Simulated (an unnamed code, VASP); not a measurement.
# ScCu: VASP beside the unnamed code

Wanted: the spread between two codes on one cell, functional and k mesh. The cell is taken from a series of runs on this material, whose earlier steps may have relaxed, scaled, displaced or heated it; both programs get it as it stands.

Calculated with the unnamed code; plane waves, with VASP 6.6.1 beside it; LDA.

**1. The starting structure**

It takes space group Pm-3m (No. 221, cubic). The conventional cell has a = 3.166 Å, b = 3.166 Å, c = 3.166 Å, α = 90.00°, β = 90.00°, γ = 90.00°. Nearest to Sc lie 8 Cu at 2.74 Å. Cu has 8 Sc at 2.74 Å nearest. Farther neighbours are not listed.

As a file:

```cif
data_structure
_symmetry_space_group_name_H-M 'Pm-3m'
_symmetry_Int_Tables_number 221
_cell_length_a 3.1662
_cell_length_b 3.1662
_cell_length_c 3.1662
_cell_angle_alpha 90.000
_cell_angle_beta 90.000
_cell_angle_gamma 90.000
_cell_volume 31.74
loop_
_atom_site_label
_atom_site_type_symbol
_atom_site_symmetry_multiplicity
_atom_site_Wyckoff_symbol
_atom_site_fract_x
_atom_site_fract_y
_atom_site_fract_z
_atom_site_occupancy
Sc1 Sc 1 b 0.50000 0.50000 0.50000 1
Cu1 Cu 1 a 0.00000 0.00000 0.00000 1
```

**2. VASP: relaxation of cell and atoms, LDA**

The relaxed volume is the usual yardstick between codes: in a stiff, nearly cubic crystal its relative difference is about their pressure difference at one cell divided by the bulk modulus.

Lines of VASP's logs that name or quote its potential files are left out.

INCAR reads:

```
SYSTEM = ScCu
PREC = Accurate
ENCUT = 600
EDIFF = 1E-07
NELM = 120
ISMEAR = 0
SIGMA = 0.1
LREAL = .FALSE.
ALGO = Normal
GGA = PW92
NBANDS = 17
LASPH = .TRUE.
LORBIT = 11
LWAVE = .FALSE.
LCHARG = .FALSE.
ISIF = 3
IBRION = 2
NSW = 80
EDIFFG = -0.005
GGA_COMPAT = .FALSE.
NELMIN = 4
```

POSCAR reads:

```
ScCu
1.0
    3.1662120000      0.0000000000      0.0000000000
    0.0000000000      3.1662120000      0.0000000000
    0.0000000000      0.0000000000      3.1662120000
Sc Cu
1 1
Direct
    0.5000000000      0.5000000000      0.5000000000
    0.0000000000      0.0000000000      0.0000000000
```

KPOINTS reads:

```
Automatic mesh
0
Gamma
12 12 12
0 0 0
```

PAW data sets: Sc_sv and Cu (LDA family, release 64).

Started as:

```console
> mpirun -np 1 vasp_std
```

Numbers of over 12 decimals in the logs are rounded to 6 here.

The program printed:

```text
[banner, memory and clock lines left out]
running    1 mpi-ranks, on    1 nodes
 distrk:  each k-point on    1 cores,    1 groups
 distr:  one band on    1 cores,    1 groups

 POSCAR found type information on POSCAR ScCu
 POSCAR found :  2 types and       2 ions
|                                                                             |
|               ----> ADVICE to this user running VASP <----                  |
|                                                                             |
|     You enforced a specific xc type in the INCAR file but a different       |
|     [... a line on the potential file left out ...]
|     I HOPE YOU KNOW WHAT YOU ARE DOING!                                     |
|                                                                             |

 LDA part: xc-table for (Slater(with rela. corr.)+PW92), standard interpolation
 POSCAR, INCAR and KPOINTS ok, starting setup
 FFT: planning ... GRIDC
 FFT: planning ... GRID_SOFT
 FFT: planning ... GRID
 WAVECAR not read
 entering main loop
       N       E                     dE             d eps       ncg     rms          rms(c)
DAV:   1     0.224763704880E+03    0.22476E+03   -0.12082E+04  2920   0.204E+03
DAV:   2    -0.395298598230E+01   -0.22872E+03   -0.22362E+03  2888   0.449E+02
DAV:   3    -0.138751268793E+02   -0.99221E+01   -0.97321E+01  4151   0.132E+02
DAV:   4    -0.140138852891E+02   -0.13876E+00   -0.13840E+00  3886   0.146E+01
DAV:   5    -0.140167302009E+02   -0.28449E-02   -0.28446E-02  4279   0.190E+00    0.128E+01
DAV:   6    -0.135862144683E+02    0.43052E+00   -0.24506E+01  2923   0.110E+02    0.756E+00
DAV:   7    -0.120080820379E+02    0.15781E+01   -0.64169E+00  3982   0.530E+01    0.148E+00
DAV:   8    -0.119727110478E+02    0.35371E-01   -0.23346E-01  4626   0.500E+00    0.110E+00
DAV:   9    -0.119595913553E+02    0.13120E-01   -0.13284E-01  3952   0.843E+00    0.544E-01
DAV:  10    -0.119529895432E+02    0.66018E-02   -0.30270E-02  4076   0.389E+00    0.641E-02
DAV:  11    -0.119529518274E+02    0.37716E-04   -0.60943E-04  4835   0.474E-01    0.200E-02
DAV:  12    -0.119529573435E+02   -0.55161E-05   -0.23995E-05  4288   0.604E-02    0.649E-03
DAV:  13    -0.119529568062E+02    0.53729E-06   -0.47705E-06  4560   0.492E-02    0.242E-03
DAV:  14    -0.119529567222E+02    0.84040E-07   -0.20415E-07  1817   0.109E-02
   1 F= -.11952957E+02 E0= -.11951214E+02  d E =-.119530E+02
 curvature:   0.00 expect dE= 0.000E+00 dE for cont linesearch  0.000E+00
 trial: gam= 0.00000 g(F)=  0.000E+00 g(S)=  0.865E-03 ort = 0.000E+00 (trialstep = 0.100E+01)
 search vector abs. value=  0.865E-03
 bond charge predicted
       N       E                     dE             d eps       ncg     rms          rms(c)
DAV:   1    -0.119759608450E+02   -0.23004E-01   -0.43298E-01  2871   0.132E+01    0.124E+00
DAV:   2    -0.119730467160E+02    0.29141E-02   -0.26206E-01  3080   0.118E+01    0.101E+00
DAV:   3    -0.119542812520E+02    0.18765E-01   -0.10192E-01  3454   0.756E+00    0.293E-01
DAV:   4    -0.119533311777E+02    0.95007E-03   -0.29990E-03  4673   0.105E+00    0.119E-01
DAV:   5    -0.119531127093E+02    0.21847E-03   -0.49366E-04  4884   0.426E-01    0.170E-02
DAV:   6    -0.119531088102E+02    0.38991E-05   -0.41022E-05  4907   0.100E-01    0.809E-03
DAV:   7    -0.119531083547E+02    0.45559E-06   -0.30094E-06  5000   0.283E-02    0.916E-04
DAV:   8    -0.119531083329E+02    0.21741E-07   -0.15252E-07  1845   0.790E-03
   2 F= -.11953108E+02 E0= -.11951352E+02  d E =-.151611E-03
 trial-energy change:   -0.000152  1 .order   -0.000174   -0.000865    0.000518
 step:   0.6026(harm=  0.6257)  dis= 0.00000  next Energy=   -11.953213 (dE=-0.256E-03)
 bond charge predicted
       N       E                     dE             d eps       ncg     rms          rms(c)
DAV:   1    -0.119568758856E+02   -0.37675E-02   -0.68047E-02  2871   0.518E+00    0.506E-01
DAV:   2    -0.119567074881E+02    0.16840E-03   -0.45370E-02  3053   0.495E+00    0.411E-01
DAV:   3    -0.119533498445E+02    0.33576E-02   -0.16241E-02  3355   0.301E+00    0.103E-01
DAV:   4    -0.119532392029E+02    0.11064E-03   -0.42012E-04  4609   0.345E-01    0.468E-02
DAV:   5    -0.119532090681E+02    0.30135E-04   -0.82456E-05  4900   0.186E-01    0.979E-03
DAV:   6    -0.119532074992E+02    0.15689E-05   -0.73180E-06  4905   0.481E-02    0.412E-03
DAV:   7    -0.119532072179E+02    0.28125E-06   -0.10595E-06  4834   0.192E-02    0.238E-04
DAV:   8    -0.119532072220E+02   -0.41241E-08   -0.43207E-08  1604   0.162E-03
   3 F= -.11953207E+02 E0= -.11951456E+02  d E =-.250500E-03
 curvature:  -0.31 expect dE=-0.230E-07 dE for cont linesearch -0.230E-07
 trial: gam=-0.00915 g(F)=  0.794E-66 g(S)=  0.739E-07 ort = 0.799E-05 (trialstep = 0.921E+00)
 search vector abs. value=  0.106E-09
 reached required accuracy - stopping structural energy minimisation
```

Parts of OUTCAR (step 2):

```text
ion  position               nearest neighbor table
   1  0.500  0.500  0.500-   2 2.74   2 2.74   2 2.74   2 2.74   2 2.74   2 2.74   2 2.74   2 2.74

  LATTYP: Found a simple cubic cell.
 ALAT       =     3.1662120000

 Subroutine GETGRP returns: Found 48 space group operations
 (whereof 48 operations were pure point group operations)

The static configuration has the point symmetry O_h .

 Found     84 irreducible k-points:

   k-points           NKPTS =     84   k-points in BZ     NKDIM =     84   number of bands    NBANDS=     17

   dimension x,y,z NGX =    28 NGY =   28 NGZ =   28
   dimension x,y,z NGXF=    56 NGYF=   56 NGZF=   56

   ENCUT  =  600.0 eV  44.10 Ry    6.64 a.u.   6.32  6.32  6.32*2*pi/ulx,y,z

   NELECT =      22.0000    total number of electrons

 k-points in reciprocal lattice and weights: Automatic mesh
   0.00000000  0.00000000  0.00000000       0.001
   0.08333333  0.00000000  0.00000000       0.003
   0.16666667  0.00000000  0.00000000       0.003
   0.25000000  0.00000000  0.00000000       0.003
   0.33333333  0.00000000  0.00000000       0.003
   0.41666667  0.00000000  0.00000000       0.003
   0.50000000  0.00000000  0.00000000       0.002
   0.08333333  0.08333333  0.00000000       0.007
   0.16666667  0.08333333  0.00000000       0.014
[...]
0.50000000  0.50000000  0.41666667       0.003
   0.50000000  0.50000000  0.50000000       0.001

 average (electrostatic) potential at core
       1 -44.8290       2 -66.5595

 E-fermi :   5.9821

 k-point     1 :       0.0000    0.0000    0.0000
  band No.  band energies     occupation
    ...
      6       1.7671      2.00000
      7       1.7671      2.00000
      8       2.7204      2.00000
      9       2.7204      2.00000
     10       2.7204      2.00000
     11       6.4565      0.00000
     12       6.4565      0.00000
     13       9.3767      0.00000
     14       9.3767      0.00000
     15       9.3767      0.00000
    ...

 k-point     2 :       0.0833    0.0000    0.0000
  band No.  band energies     occupation
    ...
      6       1.7952      2.00000
      7       1.8040      2.00000
      8       2.7125      2.00000
      9       2.7125      2.00000
     10       2.7279      2.00000
     11       6.4398      0.00000
     12       6.4565      0.00000
     13       9.1617      0.00000
     14       9.1617      0.00000
     15       9.3693      0.00000
    ...

 k-point     3 :       0.1667    0.0000    0.0000
  band No.  band energies     occupation
    ...
      6       1.8740      2.00000
      7       1.9047      2.00000
      8       2.6910      2.00000
      9       2.6910      2.00000
     10       2.7484      2.00000
     11       6.3898      0.00000
     12       6.3922      0.00000
     13       8.6839      0.00000
     14       8.6839      0.00000
     15       9.3490      0.00000
    ...

  Total        0.0010103      0.0010103      0.0010103     -0.0000000     -0.0000000      0.0000000
  in kB        0.0507526      0.0507526      0.0507526     -0.0000000     -0.0000000      0.0000000
  external PRESSURE =       0.0507526 kB  Pullay stress =       0.0000000 kB

  energy-cutoff  :      600.00
  volume of cell :       31.89
      direct lattice vectors                 reciprocal lattice vectors
     3.171244887  0.000000000  0.000000000     0.315333579  0.000000000  0.000000000
    -0.000000000  3.171244887  0.000000000    -0.000000000  0.315333579 -0.000000000
    -0.000000000  0.000000000  3.171244887    -0.000000000 -0.000000000  0.315333579

 POSITION                                       TOTAL-FORCE (eV/Angst)
 -----------------------------------------------------------------------------------
      1.58562      1.58562      1.58562        -0.000000      0.000000      0.000000
      0.00000      0.00000      0.00000         0.000000      0.000000      0.000000
 -----------------------------------------------------------------------------------
    total drift:                               -0.000000      0.000000      0.000000

  FREE ENERGIE OF THE ION-ELECTRON SYSTEM (eV)
  ---------------------------------------------------
  free  energy   TOTEN  =       -11.9532072220 eV

  energy  without entropy=      -11.9497056995  energy(sigma->0) =      -11.95145646

 reached required accuracy - stopping structural energy minimisation

 total charge
# of ion       s       p       d       tot
------------------------------------------
    1        2.274   6.168   1.077   9.519
    2        0.569   0.382   9.104  10.054
--------------------------------------------------
tot          2.843   6.550  10.180  19.573

[... 3 further parts left out ...]
```

The run keeps the 48 symmetry operations of its start, so it cannot find a distortion of lower symmetry.

[end of part 1 of 2]

[Lines on the potential files, build, host, timing and source positions are cut from VASP's logs without a mark.]

[Logs are printed without paths, hosts, clocks, repeated set-up lines and the standing remarks that a program may print on its own settings, such as how far it seeks lower states.]

[Hosts, paths, dates, database ids (printed as entryN), source tags and the programs' standing remarks are cut or masked in the printed files.]

[VASP runs that did not converge can be left out without a line of their own.]
